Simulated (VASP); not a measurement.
# NdAu (P4/mmm) in VASP: further runs

NdAu is run at these levels: PBE; tasks: relaxation of cell and atoms.

All numbers are computed with VASP 6.6.1; they aren't measurements. Logs are shortened: lines on timing, memory, paths and dates and some standing lists are left out, and cuts for length are marked.

**1. The cell of the first run**

It takes space group P4/mmm (No. 123, tetragonal). The conventional cell has a = 3.272 Å, b = 3.272 Å, c = 3.979 Å, α = 90.00°, β = 90.00°, γ = 90.00°. Nd (site symmetry 4/mmm) has 8 Au at 3.05 Å and 6 Nd at 3.27 to 3.98 Å within 4.0 Å. Within 4.0 Å of Au (site symmetry 4/mmm) lie 8 Nd at 3.05 Å and 6 Au at 3.27 to 3.98 Å.

The cell was generated, and may not be a known phase.

**2. Relaxation of cell and atoms, PBE**

File INCAR:

```
SYSTEM = NdAu
ALGO = Normal
EDIFF = 1E-7
EDIFFG = -0.04
ENCUT = 500
GGA = PE
GGA_COMPAT = .FALSE.
IBRION = 2
ISIF = 3
ISMEAR = 0
LASPH = .TRUE.
LCHARG = .FALSE.
LMAXMIX = 6
LREAL = .FALSE.
LWAVE = .FALSE.
NELM = 200
NELMIN = 4
NSW = 90
PREC = Accurate
SIGMA = 0.1
```

File KPOINTS:

```
k-points
0
G
  6 6 4
  0 0 0
```

File POSCAR:

```
NdAu
1.0
    3.2722317300      0.0000000000      0.0000000000
    0.0000000000      3.2722317300      0.0000000000
    0.0000000000      0.0000000000      3.9792320900
Nd Au
1 1
Direct
    0.0000000000      0.0000000000      0.0000000000
    0.5000000000      0.5000000000      0.5000000000
```

Potentials or basis: VASP PAW PBE potentials, release 64 (Nd_3, Au), 4f in core.

The run is started by

```
> cat potpaw_PBE.64/Nd_3/POTCAR potpaw_PBE.64/Au/POTCAR > POTCAR
> mpirun -np 1 vasp_std > vasp.out
```

OUTCAR:

```text
SYSTEM = NdAu
   EDIFF = 1E-7
   EDIFFG = -0.04
   ENCUT = 500
   GGA = PE
   IBRION = 2
   ISIF = 3
   ISMEAR = 0
   LASPH = .TRUE.
   LREAL = .FALSE.
   NELM = 200
   NELMIN = 4
   NSW = 90
   PREC = Accurate

 ion  position               nearest neighbor table
   1  0.000  0.000  0.000-   2 3.05   2 3.05   2 3.05   2 3.05   2 3.05   2 3.05   2 3.05   2 3.05

   2  0.500  0.500  0.500-   1 3.05   1 3.05   1 3.05   1 3.05   1 3.05   1 3.05   1 3.05   1 3.05

  LATTYP: Found a simple tetragonal cell.
 ALAT       =     3.2722317300
 C/A-ratio  =     1.2160606028

  Lattice vectors:

 A1 = (   3.2722317300,   0.0000000000,   0.0000000000)
 A2 = (   0.0000000000,   3.2722317300,   0.0000000000)
 A3 = (   0.0000000000,   0.0000000000,   3.9792320900)

Analysis of symmetry for initial positions (statically):
=====================================================================
 Subroutine PRICEL returns:
 Original cell was already a primitive cell.

 Routine SETGRP: Setting up the symmetry group for a
 simple tetragonal supercell.

 Subroutine GETGRP returns: Found 16 space group operations
 (whereof 16 operations were pure point group operations)
 out of a pool of 16 trial point group operations.

The static configuration has the point symmetry D_4h.

Analysis of symmetry for dynamics (positions and initial velocities):
=====================================================================
 Subroutine PRICEL returns:
 Original cell was already a primitive cell.

 Routine SETGRP: Setting up the symmetry group for a
 simple tetragonal supercell.

 Subroutine GETGRP returns: Found 16 space group operations
 (whereof 16 operations were pure point group operations)
 out of a pool of 16 trial point group operations.

The dynamic configuration has the point symmetry D_4h.

 Subroutine INISYM returns: Found 16 space group operations
 (whereof 16 operations are pure point group operations),
 and found     1 'primitive' translations

----------------------------------------------------------------------------------------

                                     Primitive cell

  volume of cell :      42.6076

  direct lattice vectors                    reciprocal lattice vectors
     3.272231730  0.000000000  0.000000000     0.305601829  0.000000000  0.000000000
     0.000000000  3.272231730  0.000000000     0.000000000  0.305601829  0.000000000
     0.000000000  0.000000000  3.979232090     0.000000000  0.000000000  0.251304769

  length of vectors
     3.272231730  3.272231730  3.979232090     0.305601829  0.305601829  0.251304769

  position of ions in fractional coordinates (direct lattice)
     0.000000000  0.000000000  0.000000000
     0.500000000  0.500000000  0.500000000

  ion indices of the primitive-cell ions
   primitive index   ion index
                 1           1
                 2           2

----------------------------------------------------------------------------------------

 KPOINTS: k-points

Automatic generation of k-mesh.
 Grid dimensions read from file:
 generate k-points for:    6    6    4

 Generating k-lattice:

  Cartesian coordinates                     Fractional coordinates (reciprocal lattice)
     0.050933638  0.000000000  0.000000000     0.166666667  0.000000000  0.000000000
     0.000000000  0.050933638  0.000000000     0.000000000  0.166666667  0.000000000
     0.000000000  0.000000000  0.062826192     0.000000000  0.000000000  0.250000000

  Length of vectors
     0.050933638  0.050933638  0.062826192

  Shift w.r.t. Gamma in fractional coordinates (k-lattice)
     0.000000000  0.000000000  0.000000000

 Subroutine IBZKPT returns following result:
 ===========================================

 Found     30 irreducible k-points:

 Following reciprocal coordinates:
            Coordinates               Weight
  0.000000  0.000000  0.000000      1.000000
  0.166667  0.000000  0.000000      4.000000
  0.333333  0.000000  0.000000      4.000000
  0.500000  0.000000  0.000000      2.000000
  0.166667  0.166667  0.000000      4.000000
  0.333333  0.166667  0.000000      8.000000
[... 16 lines left out ...]
  0.333333  0.000000  0.500000      4.000000
  0.500000  0.000000  0.500000      2.000000
 [... further k-points ...]
   k-points           NKPTS =     30   k-points in BZ     NKDIM =     30   number of bands    NBANDS=     15
   number of dos      NEDOS =    301   number of ions     NIONS =      2
   total plane-waves  NPLWV =  17280
   dimension x,y,z NGX =    24 NGY =   24 NGZ =   30
   dimension x,y,z NGXF=    48 NGYF=   48 NGZF=   60
   ions per type =               1   1
   NGX,Y,Z   is equivalent  to a cutoff of  12.19, 12.19, 12.53 a.u.
   NGXF,Y,Z  is equivalent  to a cutoff of  24.39, 24.39, 25.07 a.u.
 SYSTEM =  NdAu
   PREC   = accura    normal or accurate (medium, high low for compatibility)
   ISTART =      0    job   : 0-new  1-cont  2-samecut
   ICHARG =      2    charge: 1-file 2-atom 10-const
   ISPIN  =      1    spin polarized calculation?
   LNONCOLLINEAR =      F non collinear calculations
   LSORBIT =      F    spin-orbit coupling
   LASPH  =      T    aspherical Exc in radial PAW
   ENCUT  =  500.0 eV  36.75 Ry    6.06 a.u.   5.97  5.97  7.26*2*pi/ulx,y,z
   NELM   =    200;   NELMIN=  4; NELMDL= -5     # of ELM steps
   EDIFF  = 0.1E-06   stopping-criterion for ELM
   LREAL  =      F    real-space projection
   EDIFFG = -.4E-01   stopping-criterion for IOM
   NSW    =     90    number of steps for IOM
   IBRION =      2    ionic relax: 0-MD 1-quasi-New 2-CG
   NFREE  =      1    steps in history (QN), initial steepest desc. (CG)
   ISIF   =      3    stress and relaxation
   ISYM   =      2    0-nonsym 1-usesym 2-fastsym
   POTIM  = 0.5000    time-step for ionic-motion
   TEBEG  =    0.0;   TEEND  =   0.0 temperature during run
   PSTRESS=    0.0 pullay stress
   NELECT =      22.0000    total number of electrons
   NUPDOWN=      -1.0000    fix difference up-down
   EMIN   =  10.00;   EMAX   =-10.00  energy-range for DOS
   EFERMI =   0.00;   METHOD = LEGACY
   ISMEAR =     0;   SIGMA  =   0.10  broadening in eV -4-tet -1-fermi 0-gaus
   EFERMI_NEDOS =   21; number of points for ismear=-14 and -15
   IALGO  =     38    algorithm
   IMIX   =      4    mixing-type and parameters
     AMIX     =   0.40;   BMIX     =  1.00
     AMIX_MAG =   1.60;   BMIX_MAG =  1.00
  volume/ion in A,a.u.               =      21.30       143.77
  Fermi-wavevector in a.u.,A,eV,Ry     =   1.313369  2.481907 23.469191  1.724937
  Thomas-Fermi vector in A             =   2.443696
   LORBIT       =      0    0 simple, 1 ext, 2 COOP (PROOUT), +10 PAW based schemes
   GGA     = PE    functional components
   LHFCALC =     F    Hartree Fock is set to
   AEXX    =    0.0000 exact exchange contribution
   IVDW    =     0    specifies the selected vdW correction
   LEPSILON=     F    determine dielectric tensor
   LRPA    =     F    only Hartree local field effects (RPA)
 conjugate gradient relaxation of ions
 non-spin polarized calculation
 Gauss-broadening in eV      SIGMA  =   0.10
  energy-cutoff  :      500.00
  volume of cell :       42.61
 maximum number of plane-waves:      1104
 NGX is ok and might be reduce to    24
   NGX = 11   NGY = 11   NGZ = 15

--------------------------------------- Ionic step        1  -------------------------------------------

 number of electron      21.9999999 magnetization

 Free energy of the ion-electron system (eV)
  ---------------------------------------------------
  ext. energy  EPLUGINS =         0.00000000
  ---------------------------------------------------
  free energy    TOTEN  =        -8.94033358 eV

  energy without entropy =       -8.92682726  energy(sigma->0) =       -8.93358042

------------------------ aborting loop because EDIFF is reached ----------------------------------------

  FORCE on cell =-STRESS in cart. coord.  units (eV):
  Direction    XX          YY          ZZ          XY          YZ          ZX
  --------------------------------------------------------------------------------------
  -------------------------------------------------------------------------------------
  Total        4.8151103      4.8151103      4.7277179      0.0000000     -0.0000000      0.0000000
  in kB      181.0628892    181.0628892    177.7766690      0.0000000     -0.0000000      0.0000000
  external PRESSURE =     179.9674825 kB  Pullay stress =       0.0000000 kB
[... 273 lines left out ...]
  energy  without entropy=       -9.4718589488  energy(sigma->0) =       -9.47651379

--------------------------------------- Ionic step        9  -------------------------------------------

 number of electron      22.0000003 magnetization

 Free energy of the ion-electron system (eV)
  ---------------------------------------------------
  ext. energy  EPLUGINS =         0.00000000
  ---------------------------------------------------
  free energy    TOTEN  =        -9.49851310 eV

  energy without entropy =       -9.48973970  energy(sigma->0) =       -9.49412640

 E-fermi :   5.6942     XC(G=0): -10.7826

 val. band max:        5.6569153053   @ k =   0.0000   0.0000   0.5000
 cond. band min:       5.7269918976   @ k =   0.5000   0.1667   0.5000
 fundamental gap:      0.0700765924
 Fermi energy:         5.6942296580

 k-point     1 :       0.0000    0.0000    0.0000
  band No.  band energies     occupation
      1     -32.6070      2.00000
      2     -13.5213      2.00000
      3     -13.5213      2.00000
      4     -13.4340      2.00000
      5      -0.9803      2.00000
      6       0.4635      2.00000
      7       0.4636      2.00000
      8       1.4131      2.00000
      9       1.5313      2.00000
     10       1.5313      2.00000
     11       6.1500      0.00000
     12       6.4288      0.00000
     13      10.3290      0.00000
     14      10.3290      0.00000
     15      12.0888      0.00000
[... 397 lines left out ...]
 k-point    24 :       0.5000    0.0000    0.5000
  band No.  band energies     occupation
      1     -32.5257      2.00000
      2     -14.0402      2.00000
      3     -13.8896      2.00000
      4     -13.4116      2.00000
      5       0.2183      2.00000
      6       0.5184      2.00000
      7       0.9548      2.00000
      8       0.9802      2.00000
      9       2.0976      2.00000
     10       2.9621      2.00000
     11       6.6995      0.00000
     12       6.9057      0.00000
     13       7.0830      0.00000
     14       9.0850      0.00000
     15       9.3820      0.00000

 [... further k-points ...]

------------------------ aborting loop because EDIFF is reached ----------------------------------------

  FORCE on cell =-STRESS in cart. coord.  units (eV):
  Direction    XX          YY          ZZ          XY          YZ          ZX
  --------------------------------------------------------------------------------------
  -------------------------------------------------------------------------------------
  Total        0.0554067      0.0554067      0.0526733      0.0000000      0.0000000     -0.0000000
  in kB        1.7352223      1.7352223      1.6496197      0.0000000      0.0000000     -0.0000000
  external PRESSURE =       1.7066881 kB  Pullay stress =       0.0000000 kB
[... 17 lines left out ...]
  FREE ENERGIE OF THE ION-ELECTRON SYSTEM (eV)
  ---------------------------------------------------
  free  energy   TOTEN  =        -9.4985131007 eV

  energy  without entropy=       -9.4897396970  energy(sigma->0) =       -9.49412640

 reached required accuracy - stopping structural energy minimisation
```

It took 1.7 min on 1 thread of Intel Xeon 8259CL, shared host; peak memory 0.17 GiB.

Results:

| Item | Value |
| --- | --- |
| Free energy | -9.4985 eV |
| Relaxed volume | 25.58 Å³/atom |
| Relaxed cell | a = 3.768 Å, b = 3.768 Å, c = 3.603 Å, α = 90.00°, β = 90.00°, γ = 90.00° |
| Space group after relaxing (to 0.1 Å) | P4/mmm (No. 123) |
| Energy gained by relaxing | 279.1 meV/atom |
| Ionic steps | 9 |
| Pressure after relaxing | 0.2 GPa |
| Band gap on the k mesh | zero (bands 11 and 12 overlap by 2.70 eV) |

The path:
```
step  energy change (eV)  largest force (eV/Å)  pressure (GPa)  volume (Å³)
   1              0.0000                0.0000           18.00        42.61
   2             -0.1530                0.0000           -7.73        59.13
   3             -0.3868                0.0000           -0.18        50.81
   4             -0.3868                0.0000            0.06        50.64
   5             -0.3994                0.0000            0.16        50.76
   6             -0.4495                0.0000            0.43        51.06
   7             -0.5555                0.0000            0.17        51.19
   8             -0.5408                0.0000            0.24        51.04
   9             -0.5582                0.0000            0.17        51.16
```

Final structure:
```
CELL_PARAMETERS angstrom
3.76834 0.00000 0.00000
0.00000 3.76834 0.00000
0.00000 0.00000 3.60260
ATOMIC_POSITIONS crystal
Nd 0.00000 0.00000 0.00000
Au 0.50000 0.50000 0.50000
```

Caveat: the k points lie up to 0.44 Å⁻¹ apart in the final cell, too coarse for converged energies and pressures of a metal; the volume moved by over 15 % at a fixed basis, so the end points are rough; spin-orbit coupling is left out, which moves the levels of the heavy elements; the 4f electrons are frozen in the core, so they carry no moment and show no levels. Spin polarisation is off, so any magnetic state and its effect on volume and gap are missing.

**3. Relaxation of cell and atoms, PBE**

This run uses another cell than the first one, of 25.33 Å³/atom.

File INCAR:

```
SYSTEM = NdAu
  PREC = Accurate
  ENCUT = 500
  EDIFF = 1E-7
  ISMEAR = 0
  SIGMA = 0.1
  LREAL = .False.
  LASPH = .True.
  NELM = 200
  ALGO = Normal
  ISIF = 3
  LWAVE = .False.
  LCHARG = .False.
  GGA = PE
  IBRION = 2
  NSW = 90
  EDIFFG = -0.04
  GGA_COMPAT = .False.
  NELMIN = 4
  LMAXMIX = 6
```

File KPOINTS:

```
regular mesh
0
Gamma
  6 6 4
  0 0 0
```

File POSCAR:

```
NdAu
1.0
    3.5822709119      0.0000000000      0.0000000000
    0.0000000000      3.5822709119      0.0000000000
    0.0000000000      0.0000000000      3.9484443051
Nd Au
1 1
Direct
    0.0000000000      0.0000000000      0.0000000000
    0.5000000000      0.5000000000      0.5000000000
```

Potentials or basis: VASP PAW PBE potentials, release 64 (Nd_3, Au), 4f in core.

The run is started by

```
> cat potpaw_PBE.64/Nd_3/POTCAR potpaw_PBE.64/Au/POTCAR > POTCAR
> mpirun -np 1 vasp_std > vasp.out
```

It took 2.2 min on 1 thread of Intel Xeon 8259CL, shared host; peak memory 0.19 GiB.

Results (log left out):

| Quantity | Value |
| --- | --- |
| Free energy | -9.5005 eV |
| Relaxed volume | 25.67 Å³/atom |
| Relaxed cell | a = 3.774 Å, b = 3.774 Å, c = 3.605 Å, α = 90.00°, β = 90.00°, γ = 90.00° |
| Space group after relaxing (to 0.1 Å) | P4/mmm (No. 123) |
| Energy gained by relaxing | 50.6 meV/atom |
| Ionic steps | 8 |
| Pressure after relaxing | -0.1 GPa |
| Band gap on the k mesh | zero (bands 11 and 12 overlap by 2.68 eV) |

The path:
| step | energy change (eV) | largest force (eV/Å) | pressure (GPa) | volume (Å³) |
| --- | --- | --- | --- | --- |
| 1 | 0.0000 | 0.0000 | 1.03 | 50.67 |
| 2 | -0.0308 | 0.0000 | -0.56 | 51.85 |
| 3 | -0.0499 | 0.0000 | -3.97 | 54.55 |
| 4 | -0.0522 | 0.0000 | -2.75 | 53.51 |
| 5 | -0.0681 | 0.0000 | -2.61 | 53.33 |
| 6 | -0.0914 | 0.0000 | -1.97 | 52.75 |
| 7 | -0.0985 | 0.0000 | -1.06 | 52.04 |
| 8 | -0.1013 | 0.0000 | -0.07 | 51.34 |

Final structure:
```
Nd Au
1.0
     3.77408    0.00000    0.00000
     0.00000    3.77408    0.00000
     0.00000    0.00000    3.60451
Nd Au
1 1
Direct
  0.00000 0.00000 0.00000
  0.50000 0.50000 0.50000
```

Levels at points of the mesh, in eV from the Fermi level:
| k point | band 8 | band 9 | band 10 | band 11 | band 12 | band 13 | band 14 | band 15 |
| --- | --- | --- | --- | --- | --- | --- | --- | --- |
| (0.00, 0.00, 0.00) | -4.27 | -4.15 | -4.15 | 0.45 | 0.73 | 4.44 | 4.62 | 4.62 |
| (0.50, 0.00, 0.00) | -4.18 | -4.02 | -2.87 | -2.76 | -0.25 | 1.08 | 1.66 | 4.16 |
| (0.50, 0.50, 0.00) | -4.55 | -3.65 | -3.05 | 0.89 | 0.93 | 0.93 | 3.78 | 3.78 |
| (0.00, 0.00, 0.50) | -4.29 | -4.09 | -2.62 | -2.49 | -0.03 | 1.01 | 1.01 | 3.91 |
| (0.50, 0.00, 0.50) | -4.70 | -3.59 | -2.72 | 1.00 | 1.21 | 1.39 | 3.37 | 3.67 |
| (0.50, 0.50, 0.50) | -3.62 | -3.53 | -1.84 | -1.84 | -1.68 | -0.44 | 5.54 | 5.90 |

Caveat: the k points lie up to 0.44 Å⁻¹ apart in the final cell, too coarse for converged energies and pressures of a metal; spin-orbit coupling is left out, which moves the levels of the heavy elements; the 4f electrons are frozen in the core, so they carry no moment and show no levels. Spin polarisation is off, so any magnetic state and its effect on volume and gap are missing.

The gap in the log of VASP goes by the Fermi energy; the results here count the filled bands.